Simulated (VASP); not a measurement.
# NbRh (P4/mmm) in VASP: notebook

The runs below take NbRh through relaxation of cell and atoms, single point, with LDA, PBEsol.

Everything below comes from runs of VASP 6.6.1. Logs are shortened: lines on timing, memory, paths and dates and some standing lists are left out, and cuts for length are marked.

### Step 1. The structure

It takes space group P4/mmm (No. 123, tetragonal). Conventional cell: a = 2.842 Å, b = 2.842 Å, c = 3.809 Å, α = 90.00°, β = 90.00°, γ = 90.00°. Around Rh (site symmetry 4/mmm) lie 8 Nb at 2.77 Å and 4 Rh at 2.84 Å. Nb (site symmetry 4/mmm) has 8 Rh at 2.77 Å and 4 Nb at 2.84 Å as nearest neighbours.

### Step 2. Relaxation of cell and atoms, LDA, spin-orbit coupling, no magnetisation

INCAR reads:

```
SYSTEM = NbRh
PREC     = Accurate       ! precision mode
ENCUT    = 600            ! plane-wave cutoff, eV
EDIFF    = 1E-6           ! SCF threshold, eV
ISMEAR   = -1             ! smearing method
SIGMA    = 0.05           ! smearing width, eV
LREAL    = .False.        ! projectors in reciprocal space
LASPH    = .True.         ! aspherical terms in the spheres
NELM     = 80             ! most SCF steps
ALGO     = Normal         ! electronic algorithm
ISIF     = 3              ! what is computed and relaxed
LWAVE    = .False.        ! write WAVECAR
LCHARG   = .False.        ! write CHGCAR
MAGMOM   = 0 0 0 0 0 0    ! initial moments
LORBIT   = 11             ! projections on sites
LSORBIT  = .True.         ! spin-orbit coupling
GGA_COMPAT= .False.      
LMAXMIX  = 4              ! l up to which the mixer works
IBRION   = 2              ! ionic algorithm
NSW      = 40             ! ionic steps
EDIFFG   = -0.02          ! ionic threshold
```

KPOINTS reads:

```
Automatic mesh
0
Gamma
  7 7 5
  0 0 0
```

POSCAR reads:

```
NbRh
1.0
    2.8420000000      0.0000000000      0.0000000000
    0.0000000000      2.8420000000      0.0000000000
    0.0000000000      0.0000000000      3.8090000000
Rh Nb
1 1
Direct
    0.5000000000      0.5000000000      0.5000000000
    0.0000000000      0.0000000000      0.0000000000
```

Potentials or basis: VASP PAW LDA potentials, release 64 (Rh_pv, Nb_pv).

Started as:

```
> cat potpaw_LDA.64/Rh_pv/POTCAR potpaw_LDA.64/Nb_pv/POTCAR > POTCAR
> mpirun -np 1 vasp_ncl > vasp.out
```

OUTCAR:

```text
SYSTEM = NbRh
   PREC = Accurate
   ENCUT = 600
   EDIFF = 1E-6
   ISMEAR = -1
   LREAL = .False.
   LASPH = .True.
   NELM = 80
   ISIF = 3
   LORBIT = 11
   LSORBIT = .True.
   IBRION = 2
   NSW = 40
   EDIFFG = -0.02

 ion  position               nearest neighbor table
   1  0.500  0.500  0.500-   2 2.77   2 2.77   2 2.77   2 2.77   2 2.77   2 2.77   2 2.77   2 2.77

   2  0.000  0.000  0.000-   1 2.77   1 2.77   1 2.77   1 2.77   1 2.77   1 2.77   1 2.77   1 2.77

  LATTYP: Found a simple tetragonal cell.
 ALAT       =     2.8420000000
 C/A-ratio  =     1.3402533427

  Lattice vectors:

 A1 = (   2.8420000000,   0.0000000000,   0.0000000000)
 A2 = (   0.0000000000,   2.8420000000,   0.0000000000)
 A3 = (   0.0000000000,   0.0000000000,   3.8090000000)

Analysis of symmetry for initial positions (statically):
=====================================================================
 Subroutine PRICEL returns:
 Original cell was already a primitive cell.

 Routine SETGRP: Setting up the symmetry group for a
 simple tetragonal supercell.

 Subroutine GETGRP returns: Found 16 space group operations
 (whereof 16 operations were pure point group operations)
 out of a pool of 16 trial point group operations.

The static configuration has the point symmetry D_4h.

Analysis of symmetry for dynamics (positions and initial velocities):
=====================================================================
 Subroutine PRICEL returns:
 Original cell was already a primitive cell.

 Routine SETGRP: Setting up the symmetry group for a
 simple tetragonal supercell.

 Subroutine GETGRP returns: Found 16 space group operations
 (whereof 16 operations were pure point group operations)
 out of a pool of 16 trial point group operations.

The dynamic configuration has the point symmetry D_4h.

Analysis of structural, dynamic, and magnetic symmetry:
=====================================================================
 Subroutine PRICEL returns:
 Original cell was already a primitive cell.

 Routine SETGRP: Setting up the symmetry group for a
 simple tetragonal supercell.

 Subroutine GETGRP returns: Found 16 space group operations
 (whereof 16 operations were pure point group operations)
 out of a pool of 16 trial point group operations.

The overall configuration has the point symmetry D_4h.

 Subroutine INISYM returns: Found 16 space group operations
 (whereof 16 operations are pure point group operations),
 and found     1 'primitive' translations

----------------------------------------------------------------------------------------

                                     Primitive cell

  volume of cell :      30.7652

  direct lattice vectors                    reciprocal lattice vectors
     2.842000000  0.000000000  0.000000000     0.351864884  0.000000000  0.000000000
     0.000000000  2.842000000  0.000000000     0.000000000  0.351864884  0.000000000
     0.000000000  0.000000000  3.809000000     0.000000000  0.000000000  0.262536099

  length of vectors
     2.842000000  2.842000000  3.809000000     0.351864884  0.351864884  0.262536099

  position of ions in fractional coordinates (direct lattice)
     0.500000000  0.500000000  0.500000000
     0.000000000  0.000000000  0.000000000

  ion indices of the primitive-cell ions
   primitive index   ion index
                 1           1
                 2           2

----------------------------------------------------------------------------------------

 KPOINTS: Automatic mesh

Automatic generation of k-mesh.
 Grid dimensions read from file:
 generate k-points for:    7    7    5

 Generating k-lattice:

  Cartesian coordinates                     Fractional coordinates (reciprocal lattice)
     0.050266412  0.000000000  0.000000000     0.142857143  0.000000000  0.000000000
[... 93 lines left out ...]
 maximum number of plane-waves:      2080
 NGX is ok and might be reduce to    24
   NGX = 11   NGY = 11   NGZ = 15

--------------------------------------- Ionic step        1  -------------------------------------------

 number of electron      26.0000000 magnetization       0.0000000      0.0000000      0.0000000

 number of electron      25.9999997 magnetization      -0.0000000     -0.0000000     -0.0000000

 number of electron      25.9999997 magnetization       0.0000000     -0.0000000     -0.0000000

 number of electron      25.9999997 magnetization       0.0000000     -0.0000000      0.0000000

 Free energy of the ion-electron system (eV)
  ---------------------------------------------------
  ext. energy  EPLUGINS =         0.00000000
  ---------------------------------------------------
  free energy    TOTEN  =       -20.81402901 eV

  energy without entropy =      -20.79724643  energy(sigma->0) =      -20.80563772

------------------------ aborting loop because EDIFF is reached ----------------------------------------

  FORCE on cell =-STRESS in cart. coord.  units (eV):
  Direction    XX          YY          ZZ          XY          YZ          ZX
  --------------------------------------------------------------------------------------
  -------------------------------------------------------------------------------------
  Total       -0.4057609     -0.4057609     -0.6796064      0.0000000      0.0000000     -0.0000000
  in kB      -21.1310788    -21.1310788    -35.3923100      0.0000000      0.0000000     -0.0000000
  external PRESSURE =     -25.8848225 kB  Pullay stress =       0.0000000 kB
[... 143 lines left out ...]
 number of electron      25.9999994 magnetization      -0.0000000      0.0000000      0.0000000

 number of electron      25.9999994 magnetization       0.0000000     -0.0000000     -0.0000000

 Free energy of the ion-electron system (eV)
  ---------------------------------------------------
  ext. energy  EPLUGINS =         0.00000000
  ---------------------------------------------------
  free energy    TOTEN  =       -20.81723471 eV

  energy without entropy =      -20.80282332  energy(sigma->0) =      -20.81002901

 E-fermi :   8.5255     XC(G=0): -13.6237

 val. band max:        8.4717022680   @ k =   0.2857   0.1429   0.0000
 cond. band min:       8.5444161413   @ k =   0.4286   0.2857   0.0000
 fundamental gap:      0.0727138733
 Fermi energy:         8.5254757359

 k-point     1 :       0.0000    0.0000    0.0000
  band No.  band energies     occupation
      1     -40.2790      1.00000
      2     -40.2790      1.00000
      3     -36.5530      1.00000
      4     -36.5530      1.00000
      5     -36.3484      1.00000
      6     -36.3484      1.00000
[... 877 lines left out ...]
     33      12.4832      0.00000
     34      12.4832      0.00000

 [... further k-points ...]

------------------------ aborting loop because EDIFF is reached ----------------------------------------

  FORCE on cell =-STRESS in cart. coord.  units (eV):
  Direction    XX          YY          ZZ          XY          YZ          ZX
  --------------------------------------------------------------------------------------
  -------------------------------------------------------------------------------------
  Total       -0.0070273     -0.0070273      0.0050307      0.0000000      0.0000000      0.0000000
  in kB       -0.3694776     -0.3694776      0.2645013      0.0000000      0.0000000      0.0000000
  external PRESSURE =      -0.1581513 kB  Pullay stress =       0.0000000 kB
[... 17 lines left out ...]
  FREE ENERGIE OF THE ION-ELECTRON SYSTEM (eV)
  ---------------------------------------------------
  free  energy   TOTEN  =       -20.8172347069 eV

  energy  without entropy=      -20.8028233202  energy(sigma->0) =      -20.81002901

 reached required accuracy - stopping structural energy minimisation

 Spin-Orbit-Coupling matrix elements

 Ion:    1  E_soc:     -0.3142434
 l=   1
     0.0000000    -0.0429130    -0.0429103
    -0.0429130     0.0000000    -0.0429130
    -0.0429103    -0.0429130     0.0000000
 l=   2
     0.0000000    -0.0016509     0.0000000    -0.0016509    -0.0076481
    -0.0016509     0.0000000    -0.0057987    -0.0016167    -0.0021107
     0.0000000    -0.0057987     0.0000000    -0.0057987     0.0000000
    -0.0016509    -0.0016167    -0.0057987     0.0000000    -0.0021107
    -0.0076481    -0.0021107     0.0000000    -0.0021107     0.0000000
 l=   3
     0.0000000     0.0000000     0.0000000     0.0000000     0.0000000     0.0000000     0.0000000
     0.0000000     0.0000000     0.0000000     0.0000000     0.0000000     0.0000000     0.0000000
     0.0000000     0.0000000     0.0000000     0.0000000     0.0000000     0.0000000     0.0000000
     0.0000000     0.0000000     0.0000000     0.0000000     0.0000000     0.0000000     0.0000000
     0.0000000     0.0000000     0.0000000     0.0000000     0.0000000     0.0000000     0.0000000
     0.0000000     0.0000000     0.0000000     0.0000000     0.0000000     0.0000000     0.0000000
     0.0000000     0.0000000     0.0000000     0.0000000     0.0000000     0.0000000     0.0000000

 Ion:    2  E_soc:     -0.1126849
 l=   1
     0.0000000    -0.0166640    -0.0167462
    -0.0166640     0.0000000    -0.0166640
    -0.0167462    -0.0166640     0.0000000
 l=   2
     0.0000000    -0.0003920     0.0000000    -0.0003920    -0.0016415
    -0.0003920     0.0000000    -0.0011504    -0.0004174    -0.0005623
     0.0000000    -0.0011504     0.0000000    -0.0011504     0.0000000
    -0.0003920    -0.0004174    -0.0011504     0.0000000    -0.0005623
    -0.0016415    -0.0005623     0.0000000    -0.0005623     0.0000000
 l=   3
     0.0000000     0.0000000     0.0000000     0.0000000     0.0000000     0.0000000     0.0000000
     0.0000000     0.0000000     0.0000000     0.0000000     0.0000000     0.0000000     0.0000000
     0.0000000     0.0000000     0.0000000     0.0000000     0.0000000     0.0000000     0.0000000
     0.0000000     0.0000000     0.0000000     0.0000000     0.0000000     0.0000000     0.0000000
     0.0000000     0.0000000     0.0000000     0.0000000     0.0000000     0.0000000     0.0000000
     0.0000000     0.0000000     0.0000000     0.0000000     0.0000000     0.0000000     0.0000000
     0.0000000     0.0000000     0.0000000     0.0000000     0.0000000     0.0000000     0.0000000

 total charge

# of ion       s       p       d       tot
------------------------------------------
    1        0.462   6.318   7.166  13.945
    2        0.446   6.376   3.075   9.898
--------------------------------------------------
tot          0.908  12.694  10.241  23.842

 magnetization (x)

# of ion       s       p       d       tot
------------------------------------------
    1        0.000   0.000  -0.000   0.000
    2        0.000   0.000   0.000   0.000
--------------------------------------------------
tot          0.000   0.000   0.000   0.000

 magnetization (y)

# of ion       s       p       d       tot
------------------------------------------
    1        0.000   0.000   0.000   0.000
    2       -0.000   0.000   0.000   0.000
--------------------------------------------------
tot         -0.000   0.000   0.000   0.000

 magnetization (z)

# of ion       s       p       d       tot
------------------------------------------
    1       -0.000  -0.000   0.000  -0.000
    2        0.000   0.000  -0.000  -0.000
--------------------------------------------------
tot         -0.000   0.000  -0.000  -0.000
```

Wall time 2.7 min (1 thread of Intel Xeon Platinum 8488C (Sapphire Rapids), shared host); peak memory 0.23 GiB.

What came out:

- Free energy: -20.8172 eV
- Relaxed volume: 15.24 Å³/atom
- Relaxed cell: a = 2.842 Å, b = 2.842 Å, c = 3.774 Å, α = 90.00°, β = 90.00°, γ = 90.00°
- Space group after relaxing (to 0.05 Å): P4/mmm (No. 123)
- Energy gained by relaxing: 1.6 meV/atom
- Ionic steps: 5
- Pressure after relaxing: 0.0 GPa
- Valence electrons inside the program's atomic spheres: Rh 13.95; Nb 9.90

The path:
| step | energy change (eV) | largest force (eV/Å) | pressure (GPa) | volume (Å³) |
| --- | --- | --- | --- | --- |
| 1 | 0.0000 | 0.0000 | -2.59 | 30.77 |
| 2 | 0.0141 | 0.0000 | 7.15 | 29.67 |
| 3 | -0.0028 | 0.0000 | 0.10 | 30.45 |
| 4 | -0.0031 | 0.0000 | 0.04 | 30.46 |
| 5 | -0.0032 | 0.0000 | -0.02 | 30.47 |

Final structure:
```
Rh Nb
1.0
     2.84171    0.00000    0.00000
     0.00000    2.84171    0.00000
     0.00000    0.00000    3.77358
Rh Nb
1 1
Direct
  0.50000 0.50000 0.50000
  0.00000 0.00000 0.00000
```

### Step 3. Relaxation of cell and atoms, PBEsol

INCAR reads:

```
PREC = Accurate
ENCUT = 600
EDIFF = 1E-6
ISMEAR = -1
SIGMA = 0.05
LREAL = False
LASPH = True
NELM = 80
ALGO = Normal
ISIF = 3
LWAVE = False
LCHARG = False
GGA = PS
IBRION = 2
NSW = 60
EDIFFG = -0.005
```

KPOINTS reads:

```
Automatic mesh
0
Gamma
  8 8 6
```

POSCAR is that of step 2.

Potentials or basis: VASP PAW PBE potentials, release 64 (Rh_pv, Nb_sv).

Started as:

```
> cat potpaw_PBE.64/Rh_pv/POTCAR potpaw_PBE.64/Nb_sv/POTCAR > POTCAR
> mpirun -np 1 vasp_std > vasp.out
```

Run time: 69 s. Hardware: 1 thread of Intel Xeon Platinum 8488C (Sapphire Rapids), shared host; peak memory 0.18 GiB.

It converged, with:

```
Free energy                            : -19.9549 eV
Relaxed volume                         : 15.31 Å³/atom
Relaxed cell                           : a = 2.837 Å, b = 2.837 Å, c = 3.805 Å, α = 90.00°, β = 90.00°, γ = 90.00°
Space group after relaxing (to 0.05 Å) : P4/mmm (No. 123)
Energy gained by relaxing              : 0.3 meV/atom
Ionic steps                            : 5
Pressure after relaxing                : 0.0 GPa
Band gap on the k mesh                 : none (metal or under the smearing width)
```

Step by step:
| step | energy change (eV) | largest force (eV/Å) | pressure (GPa) | volume (Å³) |
| --- | --- | --- | --- | --- |
| 1 | 0.0000 | 0.0000 | -1.17 | 30.77 |
| 2 | 0.0025 | 0.0000 | 2.84 | 30.27 |
| 3 | -0.0006 | 0.0000 | 0.00 | 30.62 |
| 4 | -0.0005 | 0.0000 | 0.02 | 30.61 |
| 5 | -0.0006 | 0.0000 | 0.02 | 30.61 |

Final structure:
```
Rh Nb
1.0
     2.83652    0.00000    0.00000
     0.00000    2.83652    0.00000
     0.00000    0.00000    3.80478
Rh Nb
1 1
Direct
  0.50000 0.50000 0.50000
  0.00000 0.00000 0.00000
```

Levels at points of the mesh, in eV from the Fermi level:
```
           k point  band 12  band 13  band 14  band 15  band 16  band 17
(0.00, 0.00, 0.00)    -2.29    -0.95    -0.68     1.20     4.21     4.21
(0.50, 0.00, 0.00)    -1.81    -1.63    -1.48    -1.32     1.23     2.60
(0.50, 0.50, 0.00)     0.56     1.39     3.38     3.38     3.74     3.74
(0.00, 0.00, 0.50)    -1.55    -1.55    -1.52    -0.51     1.29     1.93
(0.50, 0.00, 0.50)    -2.42    -0.42     1.03     1.07     1.60     3.22
(0.50, 0.50, 0.50)    -1.96    -1.96    -1.34     0.57     2.75     6.11
```

Caveat: the PAW data sets were made with another functional, which shifts forces and pressure a little.

(Continued in part 2 of 2.)
